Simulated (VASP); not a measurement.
# HgPd (P4/mmm) in VASP: a series of runs

HgPd is run at these levels: r2SCAN; tasks: single point.

Everything below comes from runs of VASP 6.6.1. Logs are shortened: lines on timing, memory, paths and dates and some standing lists are left out, and cuts for length are marked.

### Step 1. The cell of the first run

It takes space group P4/mmm (No. 123, tetragonal). The conventional cell has a = 3.026 Å, b = 3.026 Å, c = 3.702 Å, α = 90.00°, β = 90.00°, γ = 90.00°. Within 3.8 Å of Hg (site symmetry 4/mmm) lie 8 Pd at 2.83 Å and 6 Hg at 3.03 to 3.70 Å. Within 3.8 Å of Pd (site symmetry 4/mmm) lie 8 Hg at 2.83 Å and 6 Pd at 3.03 to 3.70 Å.

### Step 2. Single point, r2SCAN

The input, POSCAR:

```
HgPd
1.0
    3.0260000000      0.0000000000      0.0000000000
    0.0000000000      3.0260000000      0.0000000000
    0.0000000000      0.0000000000      3.7020000000
Hg Pd
1 1
Direct
    0.0000000000      0.0000000000      0.0000000000
    0.5000000000      0.5000000000      0.5000000000
```

The input, INCAR.step1:

```
  ALGO = Normal
  EDIFF = 1E-4
  ENCUT = 520
  GGA = PE
  ISMEAR = 0
  LASPH = T
  LCHARG = F
  LREAL = F
  LWAVE = T
  NBANDS = 18
  NELM = 80
  PREC = Accurate
  SIGMA = 0.1
```

The input, INCAR.step2:

```
  ALGO = Normal
  EDIFF = 1E-6
  ENCUT = 520
  ISIF = 2
  ISMEAR = 0
  ISTART = 1
  LASPH = T
  LCHARG = T
  LELF = T
  LMIXTAU = T
  LREAL = F
  LVHAR = T
  LWAVE = F
  METAGGA = R2SCAN
  NBANDS = 18
  NELM = 80
  PREC = Accurate
  SIGMA = 0.1
```

The input, KPOINTS:

```
k-points
0
Gamma
  14 14 12
```

Potentials or basis: VASP PAW PBE potentials, release 64 (Hg, Pd).

Command:

```bash
$ cat potpaw_PBE.64/Hg/POTCAR potpaw_PBE.64/Pd/POTCAR > POTCAR
$ cp INCAR.step1 INCAR
$ mpirun -np 1 vasp_std > vasp.out
$ cp INCAR.step2 INCAR
$ mpirun -np 1 vasp_std > vasp.out
```

OUTCAR:

```text
EDIFF = 1E-6
   ENCUT = 520
   ISIF = 2
   ISMEAR = 0
   ISTART = 1
   LASPH = T
   LREAL = F
   METAGGA = R2SCAN
   NELM = 80
   PREC = Accurate

 ion  position               nearest neighbor table
   1  0.000  0.000  0.000-   2 2.83   2 2.83   2 2.83   2 2.83   2 2.83   2 2.83   2 2.83   2 2.83

   2  0.500  0.500  0.500-   1 2.83   1 2.83   1 2.83   1 2.83   1 2.83   1 2.83   1 2.83   1 2.83

  LATTYP: Found a simple tetragonal cell.
 ALAT       =     3.0260000000
 C/A-ratio  =     1.2233972241

  Lattice vectors:

 A1 = (   3.0260000000,   0.0000000000,   0.0000000000)
 A2 = (   0.0000000000,   3.0260000000,   0.0000000000)
 A3 = (   0.0000000000,   0.0000000000,   3.7020000000)

Analysis of symmetry for initial positions (statically):
=====================================================================
 Subroutine PRICEL returns:
 Original cell was already a primitive cell.

 Routine SETGRP: Setting up the symmetry group for a
 simple tetragonal supercell.

 Subroutine GETGRP returns: Found 16 space group operations
 (whereof 16 operations were pure point group operations)
 out of a pool of 16 trial point group operations.

The static configuration has the point symmetry D_4h.

Analysis of symmetry for dynamics (positions and initial velocities):
=====================================================================
 Subroutine PRICEL returns:
 Original cell was already a primitive cell.

 Routine SETGRP: Setting up the symmetry group for a
 simple tetragonal supercell.

 Subroutine GETGRP returns: Found 16 space group operations
 (whereof 16 operations were pure point group operations)
 out of a pool of 16 trial point group operations.

The dynamic configuration has the point symmetry D_4h.

 Subroutine INISYM returns: Found 16 space group operations
 (whereof 16 operations are pure point group operations),
 and found     1 'primitive' translations

----------------------------------------------------------------------------------------

                                     Primitive cell

  volume of cell :      33.8980

  direct lattice vectors                    reciprocal lattice vectors
     3.026000000  0.000000000  0.000000000     0.330469266  0.000000000  0.000000000
     0.000000000  3.026000000  0.000000000     0.000000000  0.330469266  0.000000000
     0.000000000  0.000000000  3.702000000     0.000000000  0.000000000  0.270124257

  length of vectors
     3.026000000  3.026000000  3.702000000     0.330469266  0.330469266  0.270124257

  position of ions in fractional coordinates (direct lattice)
     0.000000000  0.000000000  0.000000000
     0.500000000  0.500000000  0.500000000

  ion indices of the primitive-cell ions
   primitive index   ion index
                 1           1
                 2           2

----------------------------------------------------------------------------------------

 KPOINTS: k-points

Automatic generation of k-mesh.
 Grid dimensions read from file:
 generate k-points for:   14   14   12

 Generating k-lattice:

  Cartesian coordinates                     Fractional coordinates (reciprocal lattice)
     0.023604948  0.000000000  0.000000000     0.071428571  0.000000000  0.000000000
     0.000000000  0.023604948  0.000000000     0.000000000  0.071428571  0.000000000
     0.000000000  0.000000000  0.022510355     0.000000000  0.000000000  0.083333333

  Length of vectors
     0.023604948  0.023604948  0.022510355

  Shift w.r.t. Gamma in fractional coordinates (k-lattice)
     0.000000000  0.000000000  0.000000000

 Subroutine IBZKPT returns following result:
 ===========================================

 Found    252 irreducible k-points:

 Following reciprocal coordinates:
            Coordinates               Weight
  0.000000  0.000000  0.000000      1.000000
  0.071429  0.000000  0.000000      4.000000
  0.142857  0.000000  0.000000      4.000000
  0.214286  0.000000  0.000000      4.000000
  0.285714  0.000000  0.000000      4.000000
  0.357143  0.000000  0.000000      4.000000
[... 16 lines left out ...]
  0.285714  0.214286  0.000000      8.000000
  0.357143  0.214286  0.000000      8.000000
 [... further k-points ...]
   k-points           NKPTS =    252   k-points in BZ     NKDIM =    252   number of bands    NBANDS=     18
   number of dos      NEDOS =    301   number of ions     NIONS =      2
   total plane-waves  NPLWV =  16128
   dimension x,y,z NGX =    24 NGY =   24 NGZ =   28
   dimension x,y,z NGXF=    48 NGYF=   48 NGZF=   56
   ions per type =               1   1
   NGX,Y,Z   is equivalent  to a cutoff of  13.19, 13.19, 12.57 a.u.
   NGXF,Y,Z  is equivalent  to a cutoff of  26.37, 26.37, 25.15 a.u.
 SYSTEM =  unknown system
   PREC   = accura    normal or accurate (medium, high low for compatibility)
   ISTART =      1    job   : 0-new  1-cont  2-samecut
   ICHARG =      0    charge: 1-file 2-atom 10-const
   ISPIN  =      1    spin polarized calculation?
   LNONCOLLINEAR =      F non collinear calculations
   LSORBIT =      F    spin-orbit coupling
   LASPH  =      T    aspherical Exc in radial PAW
   ENCUT  =  520.0 eV  38.22 Ry    6.18 a.u.   5.63  5.63  6.88*2*pi/ulx,y,z
   NELM   =     80;   NELMIN=  2; NELMDL=  0     # of ELM steps
   EDIFF  = 0.1E-05   stopping-criterion for ELM
   LREAL  =      F    real-space projection
   EDIFFG = 0.1E-04   stopping-criterion for IOM
   NSW    =      0    number of steps for IOM
   IBRION =     -1    ionic relax: 0-MD 1-quasi-New 2-CG
   NFREE  =      0    steps in history (QN), initial steepest desc. (CG)
   ISIF   =      2    stress and relaxation
   ISYM   =      2    0-nonsym 1-usesym 2-fastsym
   POTIM  = 0.5000    time-step for ionic-motion
   TEBEG  =    0.0;   TEEND  =   0.0 temperature during run
   PSTRESS=    0.0 pullay stress
   NELECT =      22.0000    total number of electrons
   NUPDOWN=      -1.0000    fix difference up-down
   EMIN   =  10.00;   EMAX   =-10.00  energy-range for DOS
   EFERMI =   0.00;   METHOD = LEGACY
   ISMEAR =     0;   SIGMA  =   0.10  broadening in eV -4-tet -1-fermi 0-gaus
   EFERMI_NEDOS =   21; number of points for ismear=-14 and -15
   IALGO  =     38    algorithm
   IMIX   =      4    mixing-type and parameters
     AMIX     =   0.40;   BMIX     =  1.00
     AMIX_MAG =   1.60;   BMIX_MAG =  1.00
  volume/ion in A,a.u.               =      16.95       114.38
  Fermi-wavevector in a.u.,A,eV,Ry     =   1.417395  2.678489 27.334231  2.009009
  Thomas-Fermi vector in A             =   2.538630
   LORBIT       =      0    0 simple, 1 ext, 2 COOP (PROOUT), +10 PAW based schemes
   METAGGA = R2SCAN    functional components
   LHFCALC =     F    Hartree Fock is set to
   AEXX    =    0.0000 exact exchange contribution
   IVDW    =     0    specifies the selected vdW correction
   LEPSILON=     F    determine dielectric tensor
   LRPA    =     F    only Hartree local field effects (RPA)
 non-spin polarized calculation
 Gauss-broadening in eV      SIGMA  =   0.10
  energy-cutoff  :      520.00
  volume of cell :       33.90
 maximum number of plane-waves:       928
 NGX is ok and might be reduce to    24
   NGX = 11   NGY = 11   NGZ = 13

 number of electron      21.9999999 magnetization

 Free energy of the ion-electron system (eV)
  ---------------------------------------------------
  ext. energy  EPLUGINS =         0.00000000
  ---------------------------------------------------
  free energy    TOTEN  =       -72.67743786 eV

  energy without entropy =      -72.67470071  energy(sigma->0) =      -72.67606929

 E-fermi :   6.9678     XC(G=0): -13.4198

 val. band max:        6.9652812089   @ k =   0.5000   0.0714   0.2500
 cond. band min:       6.9753725067   @ k =   0.2857   0.2143   0.5000
 fundamental gap:      0.0100912979
 Fermi energy:         6.9678015150

 k-point     1 :       0.0000    0.0000    0.0000
  band No.  band energies     occupation
      1      -3.1276      2.00000
      2      -2.1744      2.00000
      3      -1.8244      2.00000
      4      -0.5419      2.00000
      5      -0.5419      2.00000
      6      -0.0627      2.00000
[... 10 lines left out ...]
     17      23.3102      0.00000
     18      23.8269      0.00000

 k-point     2 :       0.0714    0.0000    0.0000
  band No.  band energies     occupation
      1      -3.0191      2.00000
      2      -2.1243      2.00000
      3      -1.7877      2.00000
      4      -0.5761      2.00000
      5      -0.5264      2.00000
      6      -0.0940      2.00000
[... 10 lines left out ...]
     17      23.4013      0.00000
     18      24.1681      0.00000

 k-point     3 :       0.1429    0.0000    0.0000
  band No.  band energies     occupation
      1      -2.7211      2.00000
      2      -1.9625      2.00000
      3      -1.6770      2.00000
      4      -0.6707      2.00000
      5      -0.4824      2.00000
      6      -0.1808      2.00000
[... 10 lines left out ...]
     17      23.5810      0.00000
     18      24.5444      0.00000

 k-point     4 :       0.2143    0.0000    0.0000
  band No.  band energies     occupation
      1      -2.3535      2.00000
      2      -1.6402      2.00000
      3      -1.4668      2.00000
      4      -0.8046      2.00000
      5      -0.4170      2.00000
      6      -0.3036      2.00000
[... 375 lines left out ...]
      4      -0.9674      2.00000
      5      -0.6592      2.00000
      6      -0.3427      2.00000
[... 10 lines left out ...]
     17      23.1275      0.00000
     18      24.2378      0.00000

 k-point    23 :       0.2857    0.2143    0.0000
  band No.  band energies     occupation
      1      -1.4054      2.00000
      2      -1.2873      2.00000
      3      -1.0999      2.00000
      4      -1.0425      2.00000
      5      -0.7508      2.00000
      6       0.0728      2.00000
[... 10 lines left out ...]
     17      21.8654      0.00000
     18      22.8468      0.00000

 k-point    24 :       0.3571    0.2143    0.0000
  band No.  band energies     occupation
      1      -1.4101      2.00000
      2      -1.2326      2.00000
      3      -1.2158      2.00000
      4      -0.9176      2.00000
      5      -0.8159      2.00000
      6       0.9298      2.00000
[... 10 lines left out ...]
     17      20.7186      0.00000
     18      21.3502      0.00000

 [... further k-points ...]
[... 5 lines left out ...]
  --------------------------------------------------------------------------------------
  -------------------------------------------------------------------------------------
  Total        1.2155786      1.2155786      1.3772739      0.0000000     -0.0000000     -0.0000000
  in kB       57.4538792     57.4538792     65.0963508      0.0000000     -0.0000000     -0.0000000
  external PRESSURE =      60.0013697 kB  Pullay stress =       0.0000000 kB

 VOLUME and BASIS-vectors are now :
 -----------------------------------------------------------------------------
  energy-cutoff  :      520.00
  volume of cell :       33.90
      direct lattice vectors                 reciprocal lattice vectors
     3.026000000  0.000000000  0.000000000     0.330469266  0.000000000  0.000000000
     0.000000000  3.026000000  0.000000000     0.000000000  0.330469266  0.000000000
     0.000000000  0.000000000  3.702000000     0.000000000  0.000000000  0.270124257

 POSITION                                       TOTAL-FORCE (eV/Angst)
 -----------------------------------------------------------------------------------
      0.00000      0.00000      0.00000         0.000000      0.000000      0.000000
      1.51300      1.51300      1.85100         0.000000      0.000000      0.000000
 -----------------------------------------------------------------------------------
    total drift:                                0.000000      0.000000     -0.000000

  FREE ENERGIE OF THE ION-ELECTRON SYSTEM (eV)
  ---------------------------------------------------
  free  energy   TOTEN  =       -72.6774378636 eV

  energy  without entropy=      -72.6747007115  energy(sigma->0) =      -72.67606929
```

It took 3.8 min on 1 thread of AMD EPYC 9R45 (Zen 5), shared host; peak memory 0.25 GiB.

What came out:

```
Free energy            : -72.6774 eV
Pressure               : 6.0 GPa
Band gap on the k mesh : zero (bands 11 and 12 overlap by 4.22 eV)
```

Caveat: the cell stands under pressure; the PAW data sets were made with another functional, which shifts forces and pressure a little; spin-orbit coupling is left out, which moves the levels of the heavy elements.

### Step 3. Single point, r2SCAN (16.96 Å³/atom)

The input, POSCAR:

```
HgPd
1.0
    3.0118248980      0.0000000000      0.0000000000
    0.0000000000      3.0118248980      0.0000000000
    0.0000000000      0.0000000000      3.7387369065
Hg Pd
1 1
Direct
    0.0000000000      0.0000000000      0.0000000000
    0.5000000000      0.5000000000      0.5000000000
```

The input, INCAR.step1:

```
SYSTEM = HgPd
  PREC = Accurate
  ENCUT = 520
  ISMEAR = 0
  SIGMA = 0.1
  LREAL = .False.
  LASPH = .True.
  NELM = 80
  NBANDS = 18
  GGA = PE
  ALGO = Normal
  EDIFF = 1E-4
  LWAVE = .True.
  LCHARG = .False.
```

The input, INCAR.step2:

```
SYSTEM = HgPd
  PREC = Accurate
  ENCUT = 520
  EDIFF = 1E-6
  ISMEAR = 0
  SIGMA = 0.1
  LREAL = .False.
  LASPH = .True.
  NELM = 80
  ALGO = Normal
  ISIF = 2
  LWAVE = .False.
  LCHARG = .False.
  METAGGA = R2SCAN
  LMIXTAU = .True.
  NBANDS = 18
  ISTART = 1
```

The input, KPOINTS:

```
Automatic mesh
0
Gamma
  14 14 12
  0 0 0
```

Potentials or basis: VASP PAW PBE potentials, release 64 (Hg, Pd).

Command:

```bash
$ cat potpaw_PBE.64/Hg/POTCAR potpaw_PBE.64/Pd/POTCAR > POTCAR
$ cp INCAR.step1 INCAR
$ mpirun -np 1 vasp_std > vasp.out
$ cp INCAR.step2 INCAR
$ mpirun -np 1 vasp_std > vasp.out
```

Run time: 3.8 min. Hardware: 1 thread of AMD EPYC 9R45 (Zen 5), shared host; peak memory 0.25 GiB.

Results (log left out):

- Free energy: -72.6792 eV
- Pressure: 5.9 GPa
- Band gap on the k mesh: zero (bands 11 and 12 overlap by 4.21 eV)

Stress tensor (GPa, compression positive):
```
5.83 0.00 0.00
0.00 5.83 0.00
0.00 0.00 6.09
```

Levels at points of the mesh, in eV from the Fermi level:
```
           k point  band 8  band 9  band 10  band 11  band 12  band 13  band 14  band 15
(0.00, 0.00, 0.00)   -2.98   -1.67    -1.67    -1.52     2.60     8.55     8.77     8.77
(0.50, 0.00, 0.00)   -3.72   -3.65    -2.60    -2.10     0.25    10.18    10.36    11.37
(0.50, 0.50, 0.00)   -1.86   -1.86    -0.91     0.07     0.07     3.28     6.81    10.54
(0.00, 0.00, 0.50)   -4.01   -2.51    -2.51    -2.09    -1.67    13.41    13.41    14.96
(0.50, 0.00, 0.50)   -1.89   -1.66    -1.52    -1.48    -0.77     1.94     4.69    14.48
(0.50, 0.50, 0.50)   -4.26   -1.88    -0.90     1.67     5.61     5.61     6.74     6.74
```

Caveat: the cell stands under pressure; the PAW data sets were made with another functional, which shifts forces and pressure a little; spin-orbit coupling is left out, which moves the levels of the heavy elements.

### Step 4. Single point, r2SCAN (19.23 Å³/atom)

This run uses another cell than the first one, of 19.23 Å³/atom.

The input, POSCAR:

```
HgPd
1.0
    3.1407741137      0.0000000000      0.0000000000
    0.0000000000      3.1407741137      0.0000000000
    0.0000000000      0.0000000000      3.8988083609
Hg Pd
1 1
Direct
    0.0000000000      0.0000000000      0.0000000000
    0.5000000000      0.5000000000      0.5000000000
```

The input, INCAR.step1:

```
  PREC = Accurate
  ENCUT = 520
  ISMEAR = 0
  SIGMA = 0.1
  LREAL = False
  LASPH = True
  NELM = 80
  NBANDS = 18
  GGA = PE
  ALGO = Normal
  EDIFF = 1E-4
  LWAVE = True
  LCHARG = False
```

The input, INCAR.step2:

```
  PREC = Accurate
  ENCUT = 520
  EDIFF = 1E-7
  ISMEAR = 0
  SIGMA = 0.1
  LREAL = False
  LASPH = True
  NELM = 80
  ALGO = Normal
  ISIF = 2
  LWAVE = False
  LCHARG = False
  METAGGA = R2SCAN
  LMIXTAU = True
  NBANDS = 18
  ISTART = 1
```

The input, KPOINTS:

```
regular mesh
0
Gamma
  14 14 12
```

Command:

```bash
$ cat potpaw_PBE.64/Hg/POTCAR potpaw_PBE.64/Pd/POTCAR > POTCAR
$ cp INCAR.step1 INCAR
$ mpirun -np 1 vasp_std > vasp.out
$ cp INCAR.step2 INCAR
$ mpirun -np 1 vasp_std > vasp.out
```

Run time: 5.8 min. Hardware: 1 thread of AMD EPYC 7R13 (Zen 3), shared host; peak memory 0.27 GiB.

Results (log left out):

```
Free energy            : -72.6130 eV
Pressure               : -8.5 GPa
Band gap on the k mesh : zero (bands 11 and 12 overlap by 3.29 eV)
```

Levels at points of the mesh, in eV from the Fermi level:
```tsv
k point	band 7	band 8	band 9	band 10	band 11	band 12	band 13	band 14	band 15	band 16
(0.00, 0.00, 0.00)	-3.04	-2.60	-1.49	-1.49	-1.33	2.67	7.32	8.31	8.31	14.33
(0.50, 0.00, 0.00)	-3.74	-3.08	-3.00	-2.17	-1.77	0.20	9.29	9.37	10.40	10.63
(0.50, 0.50, 0.00)	-1.73	-1.73	-1.73	-0.82	0.42	0.42	2.45	5.94	9.79	10.94
(0.00, 0.00, 0.50)	-4.74	-3.31	-2.10	-2.10	-1.75	-1.43	12.26	12.26	13.85	14.03
(0.50, 0.00, 0.50)	-2.75	-1.69	-1.49	-1.34	-0.96	-0.32	1.37	4.01	14.11	14.15
(0.50, 0.50, 0.50)	-3.52	-3.52	-1.60	-0.81	1.06	5.16	5.16	6.27	6.27	6.81
```

Caveat: the cell stands under tension; the PAW data sets were made with another functional, which shifts forces and pressure a little; spin-orbit coupling is left out, which moves the levels of the heavy elements.

### Step 5. Summary

| cell | gap on the mesh (eV) | pressure (GPa) |
| --- | --- | --- |
| a = 3.026, b = 3.026, c = 3.702 Å, 2 atoms | none | 6.0 |
| a = 3.012, b = 3.012, c = 3.739 Å, 2 atoms | none | 5.9 |
| a = 3.141, b = 3.141, c = 3.899 Å, 2 atoms | none | -8.5 |

Alike in all rows: task single point; level r2SCAN; potentials or basis VASP PAW PBE potentials, release 64 (Hg, Pd); no spin polarisation; k mesh 14 × 14 × 12; cutoff (eV) 520; smearing gaussian 0.1 eV.

Caveats: the PAW data sets were made with another functional, which shifts forces and pressure a little; spin-orbit coupling is left out, which moves the levels of the heavy elements; the cell stands under pressure (at least some runs); the cell stands under tension (at least some runs).

Total energies depend on the potentials used, so only differences within one code and one set of settings carry meaning.
